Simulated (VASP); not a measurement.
# CdTe, insulator in a finite electric field: which settings are enough?

CdTe, F-43m (no. 216), 2 atoms in the cell. LDA, finite electric field; PAW potentials Te, Cd (LDA set). VASP 6.6.1.

Wanted: ion-clamped dielectric constant along the field within 1 %.

Geometry: relaxed with this functional; Field along: z.

POSCAR:
```
CdTe
1.0
    0.0000000000      3.2105326748      3.2105326748
    3.2105326748      0.0000000000      3.2105326748
    3.2105326748      3.2105326748      0.0000000000
Te Cd
1 1
Direct
    0.7500000000      0.7500000000      0.7500000000
    0.0000000000      0.0000000000      0.0000000000
```

## k mesh

| k mesh | Ion-clamped dielectric constant along the field | SCF iterations |
|---|---|---|
| 4x4x4 | 8.506 | 61 |
| 6x6x6 | 8.791 | 57 |
| 8x8x8 | 8.934 | 55 |
| 10x10x10 (reference) | 9.007 | 53 |

Chosen: 10x10x10; the next looser run is off by more than half of the tolerance, so convergence isn't shown beyond this value.

## The input

INCAR:
```
PREC     = Accurate       # precision mode
ENCUT    = 360            # plane-wave cutoff, eV
EDIFF    = 1E-8           # SCF threshold, eV
ISMEAR   = 0              # smearing method
SIGMA    = 0.02           # smearing width, eV
LREAL    = False          # projectors in reciprocal space
LASPH    = True           # aspherical terms in the spheres
ALGO     = Normal         # electronic algorithm
NELM     = 120            # most SCF steps
LWAVE    = False          # write WAVECAR
LCHARG   = False          # write CHGCAR
GGA      = CA             # functional
EFIELD_PEAD= 0 0 0.01     
KPAR     = 1            
IPEAD    = 4             
```

KPOINTS:
```
Automatic mesh
0
Gamma
  10 10 10
  0 0 0
```

Commands:
```
cat potpaw_LDA.64/Te/POTCAR potpaw_LDA.64/Cd/POTCAR > POTCAR
mpirun -np 2 vasp_std > vasp.out
```

Limits: the cell was relaxed beforehand at a higher cutoff and on a dense mesh; whether these settings would do for relaxing it wasn't tried.

The chosen input took VASP 6.6.1 1562 s on 2 cores (Intel Xeon 6975P-C (Granite Rapids)), a shared host.

## An input that fails: finite field on a mesh without the zone centre

VASP's message: Your generating k-point grid is not commensurate with the symmetry of the lattice. This does not sit well in combination with the PEAD routines, sorry ... Suggested SOLUTIONS: ) If not already the case, use automatic k-point generation, ) and/or shift your grid to Gamma (G) (e.g. required for hexagonal, fcc, and fcc-orthorhombic lattices). ) and/or set KBLOWUP = ….

Changes against the starting input:
```
(KPOINTS)
-Gamma
+Monkhorst-Pack
```
